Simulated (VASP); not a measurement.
# InAg3 (Pm-3m) in VASP: further runs, part 2 of 2

VASP 6.6.1. The steps go on from the part before.

## (4) Single point, PBEsol (volume scaled by 0.94)

Input file INCAR:

```
PREC     = Accurate       # precision mode
ENCUT    = 520            # plane-wave cutoff, eV
EDIFF    = 1E-6           # SCF threshold, eV
ISMEAR   = -1             # smearing method
SIGMA    = 0.05           # smearing width, eV
LREAL    = False          # projectors in reciprocal space
LASPH    = True           # aspherical terms in the spheres
NELM     = 80             # most SCF steps
ALGO     = Normal         # electronic algorithm
ISIF     = 2              # what is computed and relaxed
LWAVE    = False          # write WAVECAR
LCHARG   = False          # write CHGCAR
GGA      = PS             # functional
NBANDS   = 31             # bands
```

Input file KPOINTS:

```
regular mesh
0
Gamma
  9 9 9
```

Input file POSCAR:

```
InAg3
1.0
    4.0594048345      0.0000000000      0.0000000000
    0.0000000000      4.0594048345      0.0000000000
    0.0000000000      0.0000000000      4.0594048345
In Ag
1 3
Direct
    0.0000000000      0.0000000000      0.0000000000
    0.0000000000      0.5000000000      0.5000000000
    0.5000000000      0.0000000000      0.5000000000
    0.5000000000      0.5000000000      0.0000000000
```

Potentials or basis: VASP PAW PBE potentials, release 64 (In_d, Ag).

Command:

```
$ cat potpaw_PBE.64/In_d/POTCAR potpaw_PBE.64/Ag/POTCAR > POTCAR
$ mpirun -np 1 vasp_std > vasp.out
```

OUTCAR:

```text
PREC = Accurate
   ENCUT = 520
   EDIFF = 1E-6
   ISMEAR = -1
   LREAL = False
   LASPH = True
   NELM = 80
   ISIF = 2
   GGA = PS

 ion  position               nearest neighbor table
   1  0.000  0.000  0.000-   2 2.87   3 2.87   4 2.87   2 2.87   3 2.87   2 2.87   4 2.87   2 2.87
                             3 2.87   4 2.87   3 2.87   4 2.87
   2  0.000  0.500  0.500-   1 2.87   3 2.87   4 2.87   1 2.87   4 2.87   1 2.87   3 2.87   1 2.87
                             3 2.87   4 2.87   4 2.87   3 2.87
   3  0.500  0.000  0.500-   1 2.87   2 2.87   4 2.87   1 2.87   4 2.87   2 2.87   4 2.87   4 2.87
[... 1021 lines left out ...]
  --------------------------------------------------------------------------------------
  -------------------------------------------------------------------------------------
  Total        2.9179574      2.9179574      2.9179574     -0.0000000     -0.0000000      0.0000000
  in kB       69.8879721     69.8879721     69.8879721     -0.0000000     -0.0000000      0.0000000
  external PRESSURE =      69.8879721 kB  Pullay stress =       0.0000000 kB

 VOLUME and BASIS-vectors are now :
 -----------------------------------------------------------------------------
  energy-cutoff  :      520.00
  volume of cell :       66.89
      direct lattice vectors                 reciprocal lattice vectors
     4.059404834  0.000000000  0.000000000     0.246341531  0.000000000  0.000000000
     0.000000000  4.059404834  0.000000000     0.000000000  0.246341531  0.000000000
     0.000000000  0.000000000  4.059404834     0.000000000  0.000000000  0.246341531

 POSITION                                       TOTAL-FORCE (eV/Angst)
 -----------------------------------------------------------------------------------
      0.00000      0.00000      0.00000         0.000000      0.000000      0.000000
      0.00000      2.02970      2.02970         0.000000      0.000000      0.000000
      2.02970      0.00000      2.02970         0.000000      0.000000      0.000000
      2.02970      2.02970      0.00000         0.000000      0.000000      0.000000
 -----------------------------------------------------------------------------------
    total drift:                                0.000000      0.000000     -0.000000

  FREE ENERGIE OF THE ION-ELECTRON SYSTEM (eV)
  ---------------------------------------------------
  free  energy   TOTEN  =       -13.0424335302 eV

  energy  without entropy=      -13.0257625960  energy(sigma->0) =      -13.03409806
```

OSZICAR:

```text
N       E                     dE             d eps       ncg     rms          rms(c)
DAV:   1     0.402016252732E+03    0.40202E+03   -0.22483E+04  2185   0.183E+03
DAV:   2     0.123261149973E+02   -0.38969E+03   -0.36615E+03  2261   0.452E+02
DAV:   3    -0.138997584081E+02   -0.26226E+02   -0.25759E+02  2408   0.118E+02
DAV:   4    -0.145209712409E+02   -0.62121E+00   -0.62069E+00  2553   0.164E+01
DAV:   5    -0.145447943081E+02   -0.23823E-01   -0.23822E-01  3122   0.344E+00    0.121E+01
DAV:   6    -0.131249395181E+02    0.14199E+01   -0.46018E+00  2254   0.185E+01    0.719E+00
DAV:   7    -0.130661304793E+02    0.58809E-01   -0.10190E-01  2958   0.393E+00    0.393E+00
DAV:   8    -0.130433783326E+02    0.22752E-01   -0.18283E-02  2967   0.165E+00    0.408E-01
DAV:   9    -0.130424308166E+02    0.94752E-03   -0.37678E-03  2974   0.883E-01    0.147E-01
DAV:  10    -0.130424344864E+02   -0.36698E-05   -0.17058E-04  2408   0.956E-02    0.430E-02
DAV:  11    -0.130424324409E+02    0.20455E-05   -0.14246E-05  2721   0.494E-02    0.182E-02
DAV:  12    -0.130424334853E+02   -0.10443E-05   -0.84114E-07  1479   0.975E-03    0.109E-03
DAV:  13    -0.130424335302E+02   -0.44972E-07   -0.38664E-07  1435   0.780E-03
   1 F= -.13042434E+02 E0= -.13034098E+02  d E =-.166709E-01
```

Wall time 51 s (1 thread of Intel Xeon Platinum 8488C (Sapphire Rapids), shared host); peak memory 0.2 GiB.

Results:

```yaml
Free_energy: -13.0424 eV
Pressure: 7.0 GPa
Band_gap_on_the_k_mesh: none (metal or under the smearing width)
```

Caveat: the PAW data sets were made with another functional, which shifts forces and pressure a little.

## (5) Single point, PBEsol (volume scaled by 0.98)

Input file INCAR:

```
ALGO = Normal ; EDIFF = 1E-6
ENCUT = 520 ; GGA = PS
ISIF = 2 ; ISMEAR = -1
LASPH = True ; LCHARG = False
LREAL = False ; LWAVE = False
NBANDS = 31 ; NELM = 80
PREC = Accurate ; SIGMA = 0.05
```

Input file KPOINTS:

```
k-points
0
Gamma
  9 9 9
```

Input file POSCAR:

```
InAg3
1.0
    4.1161870814      0.0000000000      0.0000000000
    0.0000000000      4.1161870814      0.0000000000
    0.0000000000      0.0000000000      4.1161870814
In Ag
1 3
Direct
    0.0000000000      0.0000000000      0.0000000000
    0.0000000000      0.5000000000      0.5000000000
    0.5000000000      0.0000000000      0.5000000000
    0.5000000000      0.5000000000      0.0000000000
```

Potentials or basis: VASP PAW PBE potentials, release 64 (In_d, Ag).

Command:

```
$ cat potpaw_PBE.64/In_d/POTCAR potpaw_PBE.64/Ag/POTCAR > POTCAR
$ mpirun -np 1 vasp_std > vasp.out
```

OUTCAR:

```text
EDIFF = 1E-6
   ENCUT = 520
   GGA = PS
   ISIF = 2
   ISMEAR = -1
   LASPH = True
   LREAL = False
   NELM = 80
   PREC = Accurate

 ion  position               nearest neighbor table
   1  0.000  0.000  0.000-   2 2.91   3 2.91   4 2.91   2 2.91   3 2.91   2 2.91   4 2.91   2 2.91
                             3 2.91   4 2.91   3 2.91   4 2.91
   2  0.000  0.500  0.500-   1 2.91   3 2.91   4 2.91   1 2.91   4 2.91   1 2.91   3 2.91   1 2.91
                             3 2.91   4 2.91   4 2.91   3 2.91
   3  0.500  0.000  0.500-   1 2.91   2 2.91   4 2.91   1 2.91   4 2.91   2 2.91   4 2.91   4 2.91
                             1 2.91   2 2.91   1 2.91   2 2.91
   4  0.500  0.500  0.000-   1 2.91   2 2.91   3 2.91   2 2.91   3 2.91   1 2.91   3 2.91   3 2.91
                             1 2.91   2 2.91   2 2.91   1 2.91

  LATTYP: Found a simple cubic cell.
 ALAT       =     4.1161870814

  Lattice vectors:

 A1 = (   4.1161870814,   0.0000000000,   0.0000000000)
 A2 = (   0.0000000000,   4.1161870814,   0.0000000000)
 A3 = (   0.0000000000,   0.0000000000,   4.1161870814)

Analysis of symmetry for initial positions (statically):
=====================================================================
 Subroutine PRICEL returns:
 Original cell was already a primitive cell.

 Routine SETGRP: Setting up the symmetry group for a
 simple cubic supercell.

 Subroutine GETGRP returns: Found 48 space group operations
 (whereof 48 operations were pure point group operations)
 out of a pool of 48 trial point group operations.

The static configuration has the point symmetry O_h .

Analysis of symmetry for dynamics (positions and initial velocities):
=====================================================================
 Subroutine PRICEL returns:
 Original cell was already a primitive cell.

 Routine SETGRP: Setting up the symmetry group for a
 simple cubic supercell.

 Subroutine GETGRP returns: Found 48 space group operations
 (whereof 48 operations were pure point group operations)
 out of a pool of 48 trial point group operations.
[... 120 lines left out ...]
   ISMEAR =    -1;   SIGMA  =   0.05  broadening in eV -4-tet -1-fermi 0-gaus
   EFERMI_NEDOS =   21; number of points for ismear=-14 and -15
   IALGO  =     38    algorithm
   IMIX   =      4    mixing-type and parameters
     AMIX     =   0.40;   BMIX     =  1.00
     AMIX_MAG =   1.60;   BMIX_MAG =  1.00
  volume/ion in A,a.u.               =      17.44       117.66
  Fermi-wavevector in a.u.,A,eV,Ry     =   1.425057  2.692968 27.630554  2.030788
  Thomas-Fermi vector in A             =   2.545482
   LORBIT       =      0    0 simple, 1 ext, 2 COOP (PROOUT), +10 PAW based schemes
   GGA     = PS    functional components
   LHFCALC =     F    Hartree Fock is set to
   AEXX    =    0.0000 exact exchange contribution
   IVDW    =     0    specifies the selected vdW correction
   LEPSILON=     F    determine dielectric tensor
   LRPA    =     F    only Hartree local field effects (RPA)
 non-spin polarized calculation
  energy-cutoff  :      520.00
  volume of cell :       69.74
 maximum number of plane-waves:      1896
 NGX is ok and might be reduce to    32
   NGX = 15   NGY = 15   NGZ = 15

 number of electron      45.9999981 magnetization

 Free energy of the ion-electron system (eV)
  ---------------------------------------------------
  ext. energy  EPLUGINS =         0.00000000
  ---------------------------------------------------
  free energy    TOTEN  =       -13.11951542 eV

  energy without entropy =      -13.10099014  energy(sigma->0) =      -13.11025278

 E-fermi :   9.5367     XC(G=0): -12.3552

 val. band max:        9.5366504889   @ k =   0.2222   0.1111   0.1111
 cond. band min:       9.5480722491   @ k =   0.4444   0.4444   0.4444
 fundamental gap:      0.0114217602
 Fermi energy:         9.5366899932

 k-point     1 :       0.0000    0.0000    0.0000
  band No.  band energies     occupation
      1      -5.2902      2.00000
      2      -5.2902      2.00000
      3      -5.2491      2.00000
      4      -5.2491      2.00000
      5      -5.2491      2.00000
      6      -0.1555      2.00000
[... 805 lines left out ...]
     30      18.1745      0.00000
     31      19.5952      0.00000

 [... further k-points ...]
[... 5 lines left out ...]
  --------------------------------------------------------------------------------------
  -------------------------------------------------------------------------------------
  Total        0.7589317      0.7589317      0.7589317     -0.0000000     -0.0000000     -0.0000000
  in kB       17.4352402     17.4352402     17.4352402     -0.0000000     -0.0000000     -0.0000000
  external PRESSURE =      17.4352402 kB  Pullay stress =       0.0000000 kB

 VOLUME and BASIS-vectors are now :
 -----------------------------------------------------------------------------
  energy-cutoff  :      520.00
  volume of cell :       69.74
      direct lattice vectors                 reciprocal lattice vectors
     4.116187081  0.000000000  0.000000000     0.242943282  0.000000000  0.000000000
     0.000000000  4.116187081  0.000000000     0.000000000  0.242943282  0.000000000
     0.000000000  0.000000000  4.116187081     0.000000000  0.000000000  0.242943282

 POSITION                                       TOTAL-FORCE (eV/Angst)
 -----------------------------------------------------------------------------------
      0.00000      0.00000      0.00000         0.000000      0.000000      0.000000
      0.00000      2.05809      2.05809         0.000000      0.000000      0.000000
      2.05809      0.00000      2.05809         0.000000      0.000000      0.000000
      2.05809      2.05809      0.00000         0.000000      0.000000      0.000000
 -----------------------------------------------------------------------------------
    total drift:                                0.000000     -0.000000     -0.000000

  FREE ENERGIE OF THE ION-ELECTRON SYSTEM (eV)
  ---------------------------------------------------
  free  energy   TOTEN  =       -13.1195154246 eV

  energy  without entropy=      -13.1009901364  energy(sigma->0) =      -13.11025278
```

stdout:

```text
POSCAR found type information on POSCAR InAg
 POSCAR found :  2 types and       4 ions
 scaLAPACK will be used
 -----------------------------------------------------------------------------
|                                                                             |
|                                                                             |
|     You enforced a specific xc type in the INCAR file but a different       |
|     I HOPE YOU KNOW WHAT YOU ARE DOING!                                     |
|                                                                             |
 -----------------------------------------------------------------------------

 LDA part: xc-table for (Slater+PW92), standard interpolation
 POSCAR, INCAR and KPOINTS ok, starting setup
 FFT: planning ... GRIDC
 FFT: planning ... GRID_SOFT
 FFT: planning ... GRID
 WAVECAR not read
 entering main loop
```

Wall time 50 s (1 thread of Intel Xeon Platinum 8488C (Sapphire Rapids), shared host); peak memory 0.21 GiB.

What came out:

* Free energy: -13.1195 eV
* Pressure: 1.7 GPa
* Band gap on the k mesh: none (metal or under the smearing width)

Caveat: the PAW data sets were made with another functional, which shifts forces and pressure a little.

## (6) Single point, PBEsol (volume scaled by 1.01)

Input file INCAR:

```
ALGO     = Normal         # electronic algorithm
EDIFF    = 1E-6           # SCF threshold, eV
ENCUT    = 520            # plane-wave cutoff, eV
GGA      = PS             # functional
ISIF     = 2              # what is computed and relaxed
ISMEAR   = -1             # smearing method
LASPH    = True           # aspherical terms in the spheres
LCHARG   = False          # write CHGCAR
LREAL    = False          # projectors in reciprocal space
LWAVE    = False          # write WAVECAR
NBANDS   = 31             # bands
NELM     = 80             # most SCF steps
PREC     = Accurate       # precision mode
SIGMA    = 0.05           # smearing width, eV
```

KPOINTS is that of step 5.

Input file POSCAR:

```
InAg3
1.0
    4.1577675430      0.0000000000      0.0000000000
    0.0000000000      4.1577675430      0.0000000000
    0.0000000000      0.0000000000      4.1577675430
In Ag
1 3
Direct
    0.0000000000      0.0000000000      0.0000000000
    0.0000000000      0.5000000000      0.5000000000
    0.5000000000      0.0000000000      0.5000000000
    0.5000000000      0.5000000000      0.0000000000
```

Potentials or basis: VASP PAW PBE potentials, release 64 (In_d, Ag).

Command:

```
$ cat potpaw_PBE.64/In_d/POTCAR potpaw_PBE.64/Ag/POTCAR > POTCAR
$ mpirun -np 1 vasp_std > vasp.out
```

Wall time 43 s (1 thread of Intel Xeon Platinum 8488C (Sapphire Rapids), shared host); peak memory 0.22 GiB.

It converged, with:

- Free energy: -13.1228 eV
- Pressure: -1.3 GPa
- Band gap on the k mesh: none (metal or under the smearing width)

Levels at points of the mesh, in eV from the Fermi level:
| k point | band 21 | band 22 | band 23 | band 24 | band 25 | band 26 |
| --- | --- | --- | --- | --- | --- | --- |
| (0.00, 0.00, 0.00) | -3.33 | -0.31 | -0.31 | -0.31 | 2.93 | 4.65 |

Caveat: the PAW data sets were made with another functional, which shifts forces and pressure a little.

## (7) Overview

```tsv
cell	gap on the mesh (eV)	pressure (GPa)
volume scaled by 1.02	none	-2.3
volume scaled by 1.06	none	-5.3
volume scaled by 0.94	none	7.0
volume scaled by 0.98	none	1.7
volume scaled by 1.01	none	-1.3
```

Alike in all rows: task single point; level PBEsol; potentials or basis VASP PAW PBE potentials, release 64 (In_d, Ag); no spin polarisation; k mesh 9 × 9 × 9; cutoff (eV) 520; smearing fermi-dirac 0.05 eV.

Caveats: the PAW data sets were made with another functional, which shifts forces and pressure a little.

Total energies depend on the potentials used, so only differences within one code and one set of settings carry meaning.
